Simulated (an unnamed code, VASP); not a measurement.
**CoSi2 in two plane-wave programs**

Wanted: the spread between two codes on one cell, functional and k mesh. The cell is taken from a series of runs on this material, whose earlier steps may have relaxed, scaled, displaced or heated it; both programs get it as it stands.

Program: the unnamed code. Level of theory: plane waves, with VASP 6.6.1 beside it; PBEsol. Results are calculated unless marked as measured.

### Step 1. Starting point

Symmetry: R-3m, No. 166, trigonal system. The conventional cell has a = 3.719 Å, b = 3.719 Å, c = 9.280 Å, α = 90.00°, β = 90.00°, γ = 120.00°. Si has 4 Co at 2.29 to 2.30 Å nearest. Co has 8 Si at 2.29 to 2.30 Å nearest. Farther neighbours are not listed.

### Step 2. VASP: zone-centre phonons, PBEsol

Second derivatives magnify differences that forces hide, and they need a tight electronic threshold.

Lines of VASP's logs that name or quote its potential files are left out.

Contents of INCAR:

```
SYSTEM = CoSi2
PREC = Accurate
ENCUT = 600
EDIFF = 1E-08
NELM = 120
ISMEAR = 1
SIGMA = 0.2
LREAL = .FALSE.
ALGO = Normal
GGA = PS
NBANDS = 14
LASPH = .TRUE.
LORBIT = 11
LWAVE = .FALSE.
LCHARG = .FALSE.
ISIF = 2
IBRION = 8
GGA_COMPAT = .FALSE.
KPAR = 2
```

Contents of POSCAR:

```
CoSi2
1.0
    0.0328241339      2.6625364075      2.6625364075
    2.6625364075      0.0328241339      2.6625364075
    2.6625364075      2.6625364075      0.0328241339
Si Co
2 1
Direct
    0.2481811474      0.2481811474      0.2481811474
    0.7518188526      0.7518188526      0.7518188526
    0.0000000000      0.0000000000      0.0000000000
```

Contents of KPOINTS:

```
Automatic mesh
0
Gamma
16 16 16
0 0 0
```

The projector-augmented-wave data sets are Si and Co (PBE family, release 64).

Run with:

```bash
$ mpirun -np 2 vasp_std
```

Numbers of over 12 decimals in the logs are rounded to 6 here.

The program printed:

```text
[banner, memory and clock lines left out]
running    2 mpi-ranks, on    1 nodes
 distrk:  each k-point on    1 cores,    2 groups
 distr:  one band on    1 cores,    1 groups

 POSCAR found type information on POSCAR SiCo
 POSCAR found :  2 types and       3 ions
|                                                                             |
|               ----> ADVICE to this user running VASP <----                  |
|                                                                             |
|     You enforced a specific xc type in the INCAR file but a different       |
|     [... a line on the potential file left out ...]
|     I HOPE YOU KNOW WHAT YOU ARE DOING!                                     |
|                                                                             |

 LDA part: xc-table for (Slater+PW92), standard interpolation
 POSCAR, INCAR and KPOINTS ok, starting setup
 FFT: planning ... GRIDC
 FFT: planning ... GRID_SOFT
 FFT: planning ... GRID
 WAVECAR not read
 entering main loop
       N       E                     dE             d eps       ncg     rms          rms(c)
DAV:   1     0.709229607207E+02    0.70923E+02   -0.76621E+03 11684   0.131E+03
DAV:   2    -0.184144204093E+02   -0.89337E+02   -0.81480E+02 12114   0.243E+02
DAV:   3    -0.225202601043E+02   -0.41058E+01   -0.39884E+01 15308   0.582E+01
DAV:   4    -0.226020331824E+02   -0.81773E-01   -0.81665E-01 13942   0.769E+00
DAV:   5    -0.226044577677E+02   -0.24246E-02   -0.24244E-02 15588   0.142E+00    0.155E+01
DAV:   6    -0.260660501355E+02   -0.34616E+01   -0.32293E+01 13568   0.122E+02    0.174E+01
DAV:   7    -0.210104119969E+02    0.50556E+01   -0.13989E+01 14882   0.959E+01    0.364E+00
DAV:   8    -0.210121003999E+02   -0.16884E-02   -0.95627E-01 14378   0.704E+00    0.192E+00
DAV:   9    -0.209736651613E+02    0.38435E-01   -0.97168E-02 14636   0.629E+00    0.460E-01
DAV:  10    -0.209732314025E+02    0.43376E-03   -0.69077E-03 17476   0.119E+00    0.105E-01
DAV:  11    -0.209730855666E+02    0.14584E-03   -0.58622E-04 17048   0.463E-01    0.402E-02
DAV:  12    -0.209730950854E+02   -0.95189E-05   -0.33518E-05 13824   0.477E-02    0.203E-02
DAV:  13    -0.209730937825E+02    0.13030E-05   -0.29382E-06 17402   0.239E-02    0.562E-03
DAV:  14    -0.209730937918E+02   -0.92869E-08   -0.74106E-07 18138   0.117E-02    0.264E-03
DAV:  15    -0.209730938720E+02   -0.80275E-07   -0.10703E-07 18042   0.588E-03    0.749E-04
DAV:  16    -0.209730938987E+02   -0.26650E-07   -0.12561E-08  8790   0.168E-03    0.190E-04
DAV:  17    -0.209730938929E+02    0.57651E-08   -0.43106E-09  7740   0.871E-04
   1 F= -.20973094E+02 E0= -.20973357E+02  d E =0.788387E-03
 Linear response reoptimize wavefunctions to high precision
DAV:   1    -0.209730938942E+02   -0.12888E-08   -0.10343E-09  9172   0.448E-04
DAV:   2    -0.209730938942E+02   -0.25466E-10   -0.25548E-10  7284   0.158E-04
 Linear response DOF=           2
 Linear response progress:
  Degree of freedom:   1/  2
       N       E                     dE             d eps       ncg     rms          rms(c)
RMM:   1    -0.206349237302E-01   -0.20635E-01    0.28329E-02 76639   0.132E+00
RMM:   2    -0.179689481762E-01    0.26660E-02   -0.10578E-03 43385   0.584E-01    0.103E-01
RMM:   3    -0.181706013780E-01   -0.20165E-03   -0.53440E-04 51094   0.180E-01    0.553E-02
RMM:   4    -0.183826836908E-01   -0.21208E-03   -0.10951E-04 42393   0.107E-01    0.322E-02
RMM:   5    -0.183841945973E-01   -0.15109E-05   -0.26925E-05 42154   0.710E-02    0.772E-03
RMM:   6    -0.183689535318E-01    0.15241E-04   -0.46957E-06 52914   0.162E-02    0.452E-03
RMM:   7    -0.183522385002E-01    0.16715E-04   -0.11375E-06 51672   0.764E-03    0.116E-03
RMM:   8    -0.183612238906E-01   -0.89854E-05   -0.88352E-08 49617   0.338E-03    0.306E-04
RMM:   9    -0.183613603209E-01   -0.13643E-06   -0.11567E-08 57996   0.103E-03    0.116E-04
RMM:  10    -0.183608394655E-01    0.52086E-06   -0.99164E-09 53635   0.335E-04    0.388E-05
RMM:  11    -0.183610228527E-01   -0.18339E-06   -0.20645E-09 55155   0.130E-04    0.130E-05
RMM:  12    -0.183609999759E-01    0.22877E-07   -0.53692E-10 57175   0.465E-05    0.642E-06
RMM:  13    -0.183609916760E-01    0.82999E-08   -0.13117E-09 57271   0.188E-05    0.261E-06
 first order change of Fermi-energy  -0.52190E-01
 force on displaced ion       1 direction 1 :  -9.664   0.153   0.153
 Linear response progress:
  Degree of freedom:   2/  2
       N       E                     dE             d eps       ncg     rms          rms(c)
RMM:   1    -0.176040040118E+00   -0.17604E+00   -0.13266E-01 50232   0.268E+00
RMM:   2    -0.172501008887E+00    0.35390E-02   -0.30225E-03 43705   0.737E-01    0.195E-01
RMM:   3    -0.172427169348E+00    0.73840E-04   -0.57157E-04 48130   0.180E-01    0.114E-01
RMM:   4    -0.173044000256E+00   -0.61683E-03   -0.36607E-04 51369   0.135E-01    0.947E-03
RMM:   5    -0.173017298370E+00    0.26702E-04   -0.16372E-05 51810   0.361E-02    0.606E-03
RMM:   6    -0.173013027592E+00    0.42708E-05   -0.14351E-06 47259   0.127E-02    0.428E-03
RMM:   7    -0.172989003625E+00    0.24024E-04   -0.57464E-07 52503   0.661E-03    0.103E-03
RMM:   8    -0.172980964562E+00    0.80391E-05   -0.37301E-08 53831   0.177E-03    0.425E-04
RMM:   9    -0.172975923183E+00    0.50414E-05   -0.27191E-09 50942   0.456E-04    0.746E-05
RMM:  10    -0.172976080079E+00   -0.15690E-06   -0.10697E-09 55633   0.154E-04    0.230E-05
RMM:  11    -0.172975923362E+00    0.15672E-06   -0.76201E-10 52654   0.765E-05    0.500E-06
RMM:  12    -0.172975963332E+00   -0.39970E-07   -0.69831E-10 56604   0.338E-05    0.194E-06
RMM:  13    -0.172975949126E+00    0.14207E-07   -0.57106E-10 58560   0.196E-05    0.618E-07
RMM:  14    -0.172975950076E+00   -0.95015E-09   -0.64312E-10 50534   0.154E-05    0.168E-07
 first order change of Fermi-energy   0.49777E-03
 force on displaced ion       3 direction 1 : -13.187   0.255   0.255
 Linear response finished
```

OUTCAR, selected parts (step 2):

```text
ion  position               nearest neighbor table
   1  0.248  0.248  0.248-   3 2.29   3 2.29   3 2.29   3 2.30   2 2.63   2 2.63   2 2.63   2 2.67
                             2 2.67   2 2.67
   2  0.752  0.752  0.752-   3 2.29   3 2.29   3 2.29   3 2.30   1 2.63   1 2.63   1 2.63   1 2.67
                             1 2.67   1 2.67
   3  0.000  0.000  0.000-   2 2.29   2 2.29   2 2.29   1 2.29   1 2.29   1 2.29   2 2.30   1 2.30

  LATTYP: Found a trigonal (rhomboedric) cell.
 ALAT       =     3.7655381642
 COS(alpha) =     0.5122892150

 Subroutine GETGRP returns: Found 12 space group operations
 (whereof 12 operations were pure point group operations)

The static configuration has the point symmetry D_3d.

 Found    417 irreducible k-points:

   k-points           NKPTS =    417   k-points in BZ     NKDIM =    417   number of bands    NBANDS=     14

   dimension x,y,z NGX =    30 NGY =   30 NGZ =   30
   dimension x,y,z NGXF=    60 NGYF=   60 NGZF=   60

   ENCUT  =  600.0 eV  44.10 Ry    6.64 a.u.   7.52  7.52  7.52*2*pi/ulx,y,z

   NELECT =      17.0000    total number of electrons

 k-points in reciprocal lattice and weights: Automatic mesh
   0.00000000  0.00000000  0.00000000       0.000
   0.06250000  0.00000000  0.00000000       0.001
   0.12500000  0.00000000  0.00000000       0.001
   0.18750000  0.00000000 -0.00000000       0.001
   0.25000000  0.00000000  0.00000000       0.001
   0.31250000  0.00000000  0.00000000       0.001
   0.37500000  0.00000000 -0.00000000       0.001
   0.43750000  0.00000000  0.00000000       0.001
   0.50000000  0.00000000  0.00000000       0.001
[...]
-0.43750000  0.50000000  0.43750000       0.001
   0.50000000  0.50000000  0.50000000       0.000

 average (electrostatic) potential at core
       1 -78.6618       2 -78.6618       3 -77.6390

  Total        0.5480158      0.5480158      0.5480158     -0.2689662     -0.2689662     -0.2689662
  in kB       23.6969699     23.6969699     23.6969699    -11.6304773    -11.6304773    -11.6304773
  external PRESSURE =      23.6969699 kB  Pullay stress =       0.0000000 kB

  energy-cutoff  :      600.00
  volume of cell :       37.05
      direct lattice vectors                 reciprocal lattice vectors
     0.032824134  2.662536408  2.662536408    -0.191299695  0.188970044  0.188970044
     2.662536408  0.032824134  2.662536408     0.188970044 -0.191299695  0.188970044
     2.662536408  2.662536408  0.032824134     0.188970044  0.188970044 -0.191299695

 POSITION                                       TOTAL-FORCE (eV/Angst)
 -----------------------------------------------------------------------------------
      1.32973      1.32973      1.32973         0.000008      0.000008      0.000008
      4.02817      4.02817      4.02817        -0.000008     -0.000008     -0.000008
      0.00000      0.00000      0.00000        -0.000000     -0.000000      0.000000
 -----------------------------------------------------------------------------------
    total drift:                               -0.000000      0.000000      0.000000

 Eigenvectors and eigenvalues of the dynamical matrix
 ----------------------------------------------------

   1 f  =   10.688584 THz    67.158356 2PiTHz  356.532797 cm-1    44.204413 meV
             X         Y         Z           dx          dy          dz
      1.329729  1.329729  1.329729    -0.409087    0.254603    0.154483
      4.028168  4.028168  4.028168    -0.409087    0.254603    0.154483
      0.000000  0.000000  0.000000     0.564724   -0.351467   -0.213257

   2 f  =   10.688584 THz    67.158356 2PiTHz  356.532797 cm-1    44.204413 meV
             X         Y         Z           dx          dy          dz
      1.329729  1.329729  1.329729    -0.057804   -0.325377    0.383181
      4.028168  4.028168  4.028168    -0.057804   -0.325377    0.383181
      0.000000  0.000000  0.000000     0.079796    0.449167   -0.528963

   3 f  =   10.600206 THz    66.603056 2PiTHz  353.584797 cm-1    43.838908 meV
             X         Y         Z           dx          dy          dz
      1.329729  1.329729  1.329729     0.353759    0.218267   -0.572026
      4.028168  4.028168  4.028168    -0.353759   -0.218267    0.572026
      0.000000  0.000000  0.000000     0.000000   -0.000000    0.000000

   4 f  =   10.600206 THz    66.603056 2PiTHz  353.584797 cm-1    43.838908 meV
             X         Y         Z           dx          dy          dz
      1.329729  1.329729  1.329729     0.456276   -0.534502    0.078227
      4.028168  4.028168  4.028168    -0.456276    0.534502   -0.078227
      0.000000  0.000000  0.000000    -0.000000    0.000000    0.000000

   5 f  =   10.379223 THz    65.214583 2PiTHz  346.213620 cm-1    42.924999 meV
             X         Y         Z           dx          dy          dz
      1.329729  1.329729  1.329729     0.408248    0.408248    0.408248
      4.028168  4.028168  4.028168    -0.408248   -0.408248   -0.408248
      0.000000  0.000000  0.000000     0.000000   -0.000000   -0.000000

   6 f  =   10.377894 THz    65.206230 2PiTHz  346.169276 cm-1    42.919501 meV
             X         Y         Z           dx          dy          dz
      1.329729  1.329729  1.329729    -0.292079   -0.292079   -0.292079
      4.028168  4.028168  4.028168    -0.292079   -0.292079   -0.292079
      0.000000  0.000000  0.000000     0.403378    0.403378    0.403378

   7 f/i=    0.000825 THz     0.005181 2PiTHz    0.027504 cm-1     0.003410 meV
             X         Y         Z           dx          dy          dz
      1.329729  1.329729  1.329729     0.113632    0.278290   -0.391922
      4.028168  4.028168  4.028168     0.113632    0.278290   -0.391922
      0.000000  0.000000  0.000000     0.164630    0.403187   -0.567817

   8 f/i=    0.000825 THz     0.005181 2PiTHz    0.027504 cm-1     0.003410 meV
             X         Y         Z           dx          dy          dz
      1.329729  1.329729  1.329729     0.386947   -0.291882   -0.095065
      4.028168  4.028168  4.028168     0.386947   -0.291882   -0.095065
      0.000000  0.000000  0.000000     0.560610   -0.422879   -0.137731

   9 f/i=    0.001485 THz     0.009331 2PiTHz    0.049536 cm-1     0.006142 meV
             X         Y         Z           dx          dy          dz
      1.329729  1.329729  1.329729    -0.285231   -0.285231   -0.285231
      4.028168  4.028168  4.028168    -0.285231   -0.285231   -0.285231
      0.000000  0.000000  0.000000    -0.413061   -0.413061   -0.413061

 ELASTIC MODULI CONTR FROM IONIC RELAXATION (kBar)
 Direction    XX          YY          ZZ          XY          YZ          ZX
 --------------------------------------------------------------------------------
 XX          -4.0794      2.0345      2.0345     22.2091    -41.1305     21.4978
 YY           2.0345     -4.0794      2.0345     21.4978     22.2091    -41.1305
 ZZ           2.0345      2.0345     -4.0794    -41.1305     21.4978     22.2091
 XY          22.2091     21.4978    -41.1305   -644.5864      4.3239      4.3239
 YZ         -41.1305     22.2091     21.4978      4.3239   -644.5864      4.3239
 ZX          21.4978    -41.1305     22.2091      4.3239      4.3239   -644.5864
 --------------------------------------------------------------------------------
```

This run has no spin polarisation, so a moment on Co, if there is one, isn't seen. Its electron count is odd, so without a moment it is a metal by construction.

(Part 1 of 2 ends here.)

[Lines on the potential files, build, host, timing and source positions are cut from VASP's logs without a mark.]

[Logs are printed without paths, hosts, clocks, repeated set-up lines and the standing remarks that a program may print on its own settings, such as how far it seeks lower states.]

[Hosts, paths, dates, database ids (printed as entryN), source tags and the programs' standing remarks are cut or masked in the printed files.]

[VASP runs that did not converge can be left out without a line of their own.]
